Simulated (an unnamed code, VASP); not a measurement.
Two plane-wave programs on ZrTiN2

File INCAR:

```
SYSTEM = ZrTiN2
PREC     = Accurate       ! precision mode
ENCUT    = 520            ! plane-wave cutoff, eV
EDIFF    = 1E-7           ! SCF threshold, eV
ISMEAR   = 1              ! smearing method
SIGMA    = 0.2            ! smearing width, eV
LREAL    = .FALSE.        ! projectors in reciprocal space
LASPH    = .TRUE.         ! aspherical terms in the spheres
NELM     = 100            ! most SCF steps
ALGO     = Normal         ! electronic algorithm
ISIF     = 2              ! what is computed and relaxed
LWAVE    = .FALSE.        ! write WAVECAR
LCHARG   = .FALSE.        ! write CHGCAR
GGA      = PS             ! functional
NBANDS   = 25             ! bands
```

File KPOINTS:

```
Automatic mesh
0
G
  7 7 5
  0 0 0
```

File POSCAR:

```
ZrTiN2
1.0
    3.1587430000      0.0000000000      0.0000000000
    0.0000000000      3.1587430000      0.0000000000
    0.0000000000      0.0000000000      4.4596630000
Zr Ti N
1 1 2
Direct
    0.0000000000      0.0000000000      0.0000000000
    0.5000000000      0.5000000000      0.5000000000
    0.0000000000      0.0000000000      0.5000000000
    0.5000000000      0.5000000000      0.0000000000
```

Input for the unnamed code:

```yaml
crystal:
  lattice:
    - [3.158743, 0.0, 0.0]
    - [0.0, 3.158743, 0.0]
    - [0.0, 0.0, 4.459663]
  atoms:
    - { symbol: Zr, position: [0.0, 0.0, 0.0] }
    - { symbol: Ti, position: [0.5, 0.5, 0.5] }
    - { symbol: "N", position: [0.0, 0.0, 0.5] }
    - { symbol: "N", position: [0.5, 0.5, 0.0] }
basis:
  ecutwfc: 510.0
kpoints:
  mp_grid:
    grid: [7, 7, 5]
    shift: [0.0, 0.0, 0.0]
hamiltonian:
  xc: pbesol
scf:
  occupations:
    method: cold
    width: 0.2
output:
  stress: true
```

Alike in both runs: task single point; functional PBEsol; k mesh 7 × 7 × 5; no spin polarisation.

|  | VASP | unnamed code |
| --- | --- | --- |
| version | VASP 6.6.1 | unnamed code |
| potentials or method | VASP PAW PBE potentials, release 64 (Zr_sv, Ti_sv, N), cutoff 520 eV | plane waves, PAW |
| occupations | methfessel-paxton of order 1, width 0.2 eV | cold, width 0.2 eV |
| valence electrons in the cell | 34 | 34 |

|  | VASP | unnamed code | unnamed code less VASP |
| --- | --- | --- | --- |
| pressure (GPa) | -9.8 | -10.1 | -0.38 |
| traceless stress, the component that is largest in VASP (GPa) | -1.52 | -1.45 | +0.076 |

VASP's potentials were made for PBE, not for PBEsol.
